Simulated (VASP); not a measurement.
# GaN: G0W0 on PBE, by k mesh and long-wave term of the screening

GaN, P6_3mc (no. 186), 4 atoms in the cell. PBE, GW; PAW potentials Ga_d_GW, N_GW (PBE set).

| k mesh | Long-wave term of the screening | Quasiparticle gap on the mesh (eV) | Gap of the starting point on the mesh (eV) | Quasiparticle gap at the zone centre (eV) | Starting gap at the zone centre (eV) | Correction of the gap between the band edges on the mesh (eV) | Time (s) |
|---|---|---|---|---|---|---|---|
| 2 × 2 × 1 | perturbation theory (k.p) | 2.50 | 1.88 | 2.50 | 1.88 | 0.63 | 12 |
| 2 × 2 × 1 | finite differences along k (LPEAD) | 3.42 | 1.88 | 3.42 | 1.88 | 1.54 | 12 |
| 3 × 3 × 2 | perturbation theory (k.p) | 3.00 | 1.94 | 3.00 | 1.94 | 1.06 | 26 |
| 3 × 3 × 2 | finite differences along k (LPEAD) | 3.35 | 1.94 | 3.35 | 1.94 | 1.41 | 28 |
| 4 × 4 × 2 | perturbation theory (k.p) | 3.10 | 1.97 | 3.10 | 1.97 | 1.13 | 47 |
| 4 × 4 × 2 | finite differences along k (LPEAD) | 3.28 | 1.97 | 3.28 | 1.97 | 1.31 | 51 |

Limits: rows 1, 2: the gaps are those between levels on the 2 × 2 × 1 mesh, and the dielectric constant is that of this mesh, not the crystal's own; the mesh is coarse, so gaps may be off by 0.1 eV or more; rows 3, 4: the gaps are those between levels on the 3 × 3 × 2 mesh, and the dielectric constant is that of this mesh, not the crystal's own; the mesh is coarse, so gaps may be off by 0.1 eV or more; rows 5, 6: the gaps are those between levels on the 4 × 4 × 2 mesh, and the dielectric constant is that of this mesh, not the crystal's own.

## Input of the first row

INCAR.step1:
```
SYSTEM = GaN
ALGO = Normal
EDIFF = 1E-8
ENCUT = 500
GGA = PE
ISMEAR = 0
LASPH = .True.
LCHARG = .False.
LREAL = .False.
LWAVE = .True.
NELM = 150
PREC = Accurate
SIGMA = 0.05
```

INCAR.step2, as INCAR.step1 but for:
```
- ALGO = Normal
- NELM = 150
+ ALGO = Exact
+ ISTART = 1
+ LOPTICS = .True.
+ NBANDS = 136
+ NELM = 1
```

INCAR.step3:
```
SYSTEM = GaN
ALGO = EVGW0
ENCUT = 500
ENCUTGW = 130
GGA = PE
ISMEAR = 0
ISTART = 1
LASPH = .True.
LCHARG = .False.
LREAL = .False.
LWAVE = .False.
NBANDS = 136
NBANDSGW = 22
NELMGW = 1
NOMEGA = 50
OMEGAMAX = 20
PREC = Accurate
PRECFOCK = Fast
SIGMA = 0.05
```

KPOINTS:
```
k-points
0
Gamma
  2 2 1
```

POSCAR:
```
GaN
1.0
    3.1800000000      0.0000000000      0.0000000000
   -1.5900000000      2.7539607840      0.0000000000
    0.0000000000      0.0000000000      5.1660000000
Ga N
2 2
Direct
    0.6666666667      0.3333333333      0.5000000000
    0.3333333333      0.6666666667      0.0000000000
    0.6666666667      0.3333333333      0.8750000000
    0.3333333333      0.6666666667      0.3750000000
```

Commands (each step's output is kept before the next begins):
```
cat potpaw_PBE.64/Ga_d_GW/POTCAR potpaw_PBE.64/N_GW/POTCAR > POTCAR
cp INCAR.step1 INCAR
mpirun -np 4 vasp_std > vasp.out
cp INCAR.step2 INCAR
mpirun -np 4 vasp_std > vasp.out
cp INCAR.step3 INCAR
mpirun -np 4 vasp_std > vasp.out
```

Changes of the last row against the first:
```
(step 1)
+ KPAR = 4
(step 2)
+ LPEAD = True
+ KPAR = 4
(step 3)
+ KPAR = 4
(KPOINTS)
-  2 2 1
+  4 4 2
```

VASP 6.6.1 took 12 s on 4 cores (Intel Xeon Platinum 8488C (Sapphire Rapids)), a shared host.
